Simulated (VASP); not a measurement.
# ZrTiV (Fmm2) in VASP: single point with PBEsol

Aim: the single point of ZrTiV with PBEsol.

Program: VASP 6.6.1. These are calculated values, not measurements. Logs are shortened: lines on timing, memory, paths and dates and some standing lists are left out, and cuts for length are marked.

## 1. The cell of the first run

Symmetry: Fmm2, No. 42, orthorhombic system. The conventional cell has a = 3.586 Å, b = 4.762 Å, c = 14.524 Å, α = 90.00°, β = 90.00°, γ = 90.00°. Around Zr (site symmetry mm2) lie 4 Zr at 2.98 Å and 4 Ti at 3.02 to 3.40 Å and 2 V at 3.19 Å. Ti (site symmetry mm2) is surrounded by 4 V at 2.83 to 3.24 Å and 4 Ti at 2.98 Å and 2 Zr at 3.02 Å. V (site symmetry mm2) has 4 Ti at 2.83 to 3.24 Å and 4 V at 2.98 Å and 2 Zr at 3.19 Å as nearest neighbours.

The cell comes from a database or a generator and needn't be the stable form of this composition.

## 2. Single point, PBEsol, collinear spin, typed start (Nb replaced by V, lengths x 0.987, strained and moved within the space group)

Contents of INCAR:

```
  ALGO = Normal
  EDIFF = 1E-6
  ENCUT = 520
  GGA = PS
  ISIF = 2
  ISMEAR = 0
  ISPIN = 2
  LASPH = T
  LCHARG = F
  LMAXMIX = 4
  LORBIT = 11
  LREAL = F
  LWAVE = F
  MAGMOM = 0 0 2
  NBANDS = 30
  NELM = 150
  PREC = Accurate
  SIGMA = 0.1
```

Contents of KPOINTS:

```
k-points
0
Gamma
  6 6 6
```

Contents of POSCAR:

```
ZrTiV
1.0
    0.0000000000      2.3809402110      7.2620585923
    1.7929815939      0.0000000000      7.2620585923
    1.7929815939      2.3809402110      0.0000000000
Zr Ti V
1 1 1
Direct
    0.3283287753      0.3283287753      0.6716712247
    0.6613221543      0.6613221543      0.3386778457
    0.0103500704      0.0103500704      0.9896499296
```

Potentials or basis: VASP PAW PBE potentials, release 64 (Zr_sv, Ti_sv, V_sv).

Launch:

```
$ cat potpaw_PBE.64/Zr_sv/POTCAR potpaw_PBE.64/Ti_sv/POTCAR potpaw_PBE.64/V_sv/POTCAR > POTCAR
$ mpirun -np 1 vasp_std > vasp.out
```

OUTCAR:

```text
EDIFF = 1E-6
   ENCUT = 520
   GGA = PS
   ISIF = 2
   ISMEAR = 0
   ISPIN = 2
   LASPH = T
   LORBIT = 11
   LREAL = F
   NELM = 150
   PREC = Accurate

 ion  position               nearest neighbor table
   1  0.328  0.328  0.672-   2 3.02   2 3.02   3 3.19   3 3.19   2 3.40   2 3.40
   2  0.661  0.661  0.339-   3 2.83   3 2.83   1 3.02   1 3.02   1 3.40   1 3.40
   3  0.010  0.010  0.990-   2 2.83   2 2.83   1 3.19   1 3.19

  LATTYP: Found a face centered orthorhombic cell.
 ALAT       =     3.5859631878
 B/A-ratio  =     1.3279222827
 C/A-ratio  =     4.0502694601

  Lattice vectors:

 A1 = (   0.0000000000,   2.3809402110,   7.2620585923)
 A2 = (   1.7929815939,   0.0000000000,   7.2620585923)
 A3 = (   1.7929815939,   2.3809402110,   0.0000000000)

Analysis of symmetry for initial positions (statically):
=====================================================================
 Subroutine PRICEL returns:
 Original cell was already a primitive cell.

 Routine SETGRP: Setting up the symmetry group for a
 face centered orthorhombic supercell.

 Subroutine GETGRP returns: Found  4 space group operations
 (whereof  4 operations were pure point group operations)
 out of a pool of  8 trial point group operations.

The static configuration has the point symmetry C_2v.

Analysis of symmetry for dynamics (positions and initial velocities):
=====================================================================
 Subroutine PRICEL returns:
 Original cell was already a primitive cell.

 Routine SETGRP: Setting up the symmetry group for a
 face centered orthorhombic supercell.

 Subroutine GETGRP returns: Found  4 space group operations
 (whereof  4 operations were pure point group operations)
 out of a pool of  8 trial point group operations.

The dynamic configuration has the point symmetry C_2v.

Analysis of structural, dynamic, and magnetic symmetry:
=====================================================================
 Subroutine PRICEL returns:
 Original cell was already a primitive cell.

 Routine SETGRP: Setting up the symmetry group for a
 face centered orthorhombic supercell.

 Subroutine GETGRP returns: Found  4 space group operations
 (whereof  4 operations were pure point group operations)
 out of a pool of  8 trial point group operations.

The overall configuration has the point symmetry C_2v.

 Subroutine INISYM returns: Found  4 space group operations
 (whereof  4 operations are pure point group operations),
 and found     1 'primitive' translations

----------------------------------------------------------------------------------------

                                     Primitive cell

  volume of cell :      62.0032

  direct lattice vectors                    reciprocal lattice vectors
     0.000000000  2.380940211  7.262058592    -0.278865105  0.210001073  0.068851001
     1.792981594  0.000000000  7.262058592     0.278865105 -0.210001073  0.068851001
     1.792981594  2.380940211  0.000000000     0.278865105  0.210001073 -0.068851001

  length of vectors
     7.642406119  7.480125533  2.980546810     0.355818293  0.355818293  0.355818293

  position of ions in fractional coordinates (direct lattice)
     0.328328775  0.328328775  0.671671225
     0.661322154  0.661322154  0.338677846
     0.010350070  0.010350070  0.989649930

  ion indices of the primitive-cell ions
   primitive index   ion index
                 1           1
                 2           2
                 3           3

----------------------------------------------------------------------------------------

 KPOINTS: k-points

Automatic generation of k-mesh.
 Grid dimensions read from file:
 generate k-points for:    6    6    6

 Generating k-lattice:

  Cartesian coordinates                     Fractional coordinates (reciprocal lattice)
    -0.046477517  0.035000179  0.011475167     0.166666667  0.000000000  0.000000000
     0.046477517 -0.035000179  0.011475167     0.000000000  0.166666667  0.000000000
     0.046477517  0.035000179 -0.011475167     0.000000000  0.000000000  0.166666667

  Length of vectors
     0.059303049  0.059303049  0.059303049

  Shift w.r.t. Gamma in fractional coordinates (k-lattice)
     0.000000000  0.000000000  0.000000000

 Subroutine IBZKPT returns following result:
 ===========================================

 Found     46 irreducible k-points:

 Following reciprocal coordinates:
            Coordinates               Weight
  0.000000  0.000000  0.000000      1.000000
  0.166667  0.000000  0.000000      8.000000
  0.333333  0.000000  0.000000      8.000000
  0.500000  0.000000 -0.000000      4.000000
  0.166667  0.166667  0.000000      2.000000
  0.333333  0.166667  0.000000      8.000000
[... 16 lines left out ...]
 -0.166667  0.166667  0.166667      8.000000
  0.500000  0.333333  0.166667      4.000000
 [... further k-points ...]
   k-points           NKPTS =     46   k-points in BZ     NKDIM =     46   number of bands    NBANDS=     30
   number of dos      NEDOS =    301   number of ions     NIONS =      3
   total plane-waves  NPLWV =  80640
   dimension x,y,z NGX =    60 NGY =   56 NGZ =   24
   dimension x,y,z NGXF=   120 NGYF=  112 NGZF=   48
   ions per type =               1   1   1
   NGX,Y,Z   is equivalent  to a cutoff of  13.05, 12.45, 13.39 a.u.
   NGXF,Y,Z  is equivalent  to a cutoff of  26.10, 24.89, 26.77 a.u.
 SYSTEM =  unknown system
   PREC   = accura    normal or accurate (medium, high low for compatibility)
   ISTART =      0    job   : 0-new  1-cont  2-samecut
   ICHARG =      2    charge: 1-file 2-atom 10-const
   ISPIN  =      2    spin polarized calculation?
   LNONCOLLINEAR =      F non collinear calculations
   LSORBIT =      F    spin-orbit coupling
   LASPH  =      T    aspherical Exc in radial PAW
   ENCUT  =  520.0 eV  38.22 Ry    6.18 a.u.  14.21 13.91  5.54*2*pi/ulx,y,z
   NELM   =    150;   NELMIN=  2; NELMDL= -5     # of ELM steps
   EDIFF  = 0.1E-05   stopping-criterion for ELM
   LREAL  =      F    real-space projection
   EDIFFG = 0.1E-04   stopping-criterion for IOM
   NSW    =      0    number of steps for IOM
   IBRION =     -1    ionic relax: 0-MD 1-quasi-New 2-CG
   NFREE  =      0    steps in history (QN), initial steepest desc. (CG)
   ISIF   =      2    stress and relaxation
   ISYM   =      2    0-nonsym 1-usesym 2-fastsym
   POTIM  = 0.5000    time-step for ionic-motion
   TEBEG  =    0.0;   TEEND  =   0.0 temperature during run
   PSTRESS=    0.0 pullay stress
   NELECT =      37.0000    total number of electrons
   NUPDOWN=      -1.0000    fix difference up-down
   EMIN   =  10.00;   EMAX   =-10.00  energy-range for DOS
   EFERMI =   0.00;   METHOD = LEGACY
   ISMEAR =     0;   SIGMA  =   0.10  broadening in eV -4-tet -1-fermi 0-gaus
   EFERMI_NEDOS =   21; number of points for ismear=-14 and -15
   IALGO  =     38    algorithm
   IMIX   =      4    mixing-type and parameters
     AMIX     =   0.40;   BMIX     =  1.00
     AMIX_MAG =   1.60;   BMIX_MAG =  1.00
  volume/ion in A,a.u.               =      20.67       139.47
  Fermi-wavevector in a.u.,A,eV,Ry     =   1.378280  2.604571 25.846377  1.899655
  Thomas-Fermi vector in A             =   2.503356
   LORBIT       =     11    0 simple, 1 ext, 2 COOP (PROOUT), +10 PAW based schemes
   GGA     = PS    functional components
   LHFCALC =     F    Hartree Fock is set to
   AEXX    =    0.0000 exact exchange contribution
   IVDW    =     0    specifies the selected vdW correction
   LEPSILON=     F    determine dielectric tensor
   LRPA    =     F    only Hartree local field effects (RPA)
 spin polarized calculation
 Gauss-broadening in eV      SIGMA  =   0.10
  energy-cutoff  :      520.00
  volume of cell :       62.00
 maximum number of plane-waves:      1690
 NGX is ok and might be reduce to    60
   NGX = 29   NGY = 27   NGZ = 11

 number of electron      37.0000000 magnetization       1.9143374

 Free energy of the ion-electron system (eV)
  ---------------------------------------------------
  ext. energy  EPLUGINS =         0.00000000
  ---------------------------------------------------
  free energy    TOTEN  =       -25.68428983 eV

  energy without entropy =      -25.64857297  energy(sigma->0) =      -25.66643140

 E-fermi :   7.2179     XC(G=0): -11.1501

 val. band max:        7.2070223708   @ k =   0.3333   0.1667   0.0000
 cond. band min:       7.2180982122   @ k =   0.5000   0.0000   0.3333
 fundamental gap:      0.0110758413
 Fermi energy:         7.2179264681

 spin component 1

 k-point     1 :       0.0000    0.0000    0.0000
  band No.  band energies     occupation
      1     -57.2962      1.00000
      2     -49.4006      1.00000
      3     -41.1314      1.00000
      4     -31.1962      1.00000
      5     -31.1453      1.00000
      6     -31.1308      1.00000
[... 781 lines left out ...]
     29      11.1803      0.00000
     30      12.2294      0.00000

 [... further k-points ...]

 spin component 2

 k-point     1 :       0.0000    0.0000    0.0000
  band No.  band energies     occupation
      1     -56.0464      1.00000
      2     -49.2781      1.00000
      3     -41.0934      1.00000
      4     -29.9384      1.00000
      5     -29.9214      1.00000
      6     -29.8869      1.00000
[... 781 lines left out ...]
     29      11.4805      0.00000
     30      12.4257      0.00000

 [... further k-points ...]

------------------------ aborting loop because EDIFF is reached ----------------------------------------

  FORCE on cell =-STRESS in cart. coord.  units (eV):
  Direction    XX          YY          ZZ          XY          YZ          ZX
  --------------------------------------------------------------------------------------
  -------------------------------------------------------------------------------------
  Total       -5.6699842     -5.1727854     -6.2746886      0.0000000      0.0000000      0.0000000
  in kB     -146.5137429   -133.6660072   -162.1394495      0.0000000      0.0000000      0.0000000
  external PRESSURE =    -147.4397332 kB  Pullay stress =       0.0000000 kB

 VOLUME and BASIS-vectors are now :
 -----------------------------------------------------------------------------
  energy-cutoff  :      520.00
  volume of cell :       62.00
      direct lattice vectors                 reciprocal lattice vectors
     0.000000000  2.380940211  7.262058592    -0.278865105  0.210001073  0.068851001
     1.792981594  0.000000000  7.262058592     0.278865105 -0.210001073  0.068851001
     1.792981594  2.380940211  0.000000000     0.278865105  0.210001073 -0.068851001

 POSITION                                       TOTAL-FORCE (eV/Angst)
 -----------------------------------------------------------------------------------
      1.79298      2.38094      4.76869         0.000000      0.000000      0.490096
      1.79298      2.38094      9.60512         0.000000      0.000000     -0.695834
      1.79298      2.38094      0.15033         0.000000      0.000000      0.205738
 -----------------------------------------------------------------------------------
    total drift:                                0.000002      0.000013      0.000081

  FREE ENERGIE OF THE ION-ELECTRON SYSTEM (eV)
  ---------------------------------------------------
  free  energy   TOTEN  =       -25.6842898259 eV

  energy  without entropy=      -25.6485729656  energy(sigma->0) =      -25.66643140

 total charge

# of ion       s       p       d       tot
------------------------------------------
    1        2.226   5.943   1.694   9.864
    2        2.223   6.102   1.812  10.137
    3        2.269   6.119   2.875  11.263
--------------------------------------------------
tot          6.718  18.165   6.381  31.264

 magnetization (x)

# of ion       s       p       d       tot
------------------------------------------
    1       -0.002   0.014   0.046   0.058
    2       -0.001   0.016   0.127   0.141
    3        0.014   0.026   1.264   1.303
--------------------------------------------------
tot          0.011   0.055   1.437   1.503
```

Wall time 8.5 min (1 thread of Intel Xeon Platinum 8488C (Sapphire Rapids), shared host); peak memory 0.41 GiB.

What came out:

| Property | Result |
| --- | --- |
| Free energy | -25.6843 eV |
| Pressure | -14.7 GPa |
| Largest force | 0.696 eV/Å |
| Band gap on the k mesh | none (metal or under the smearing width) |
| Net moment | 1.91 μB per cell |
| Site moments | Zr +0.06; Ti +0.14; V +1.30 μB |
| Valence electrons inside the program's atomic spheres | Zr 9.86; Ti 10.14; V 11.26 |

Forces in eV/Å, atoms in the order of the input:
```
Zr   0.000  0.000  0.490
Ti   0.000  0.000 -0.696
V    0.000  0.000  0.206
```

Caveat: the k mesh is coarse (spacing up to 0.37 Å⁻¹), so the values aren't converged; the PAW data sets were made with another functional, which shifts forces and pressure a little.
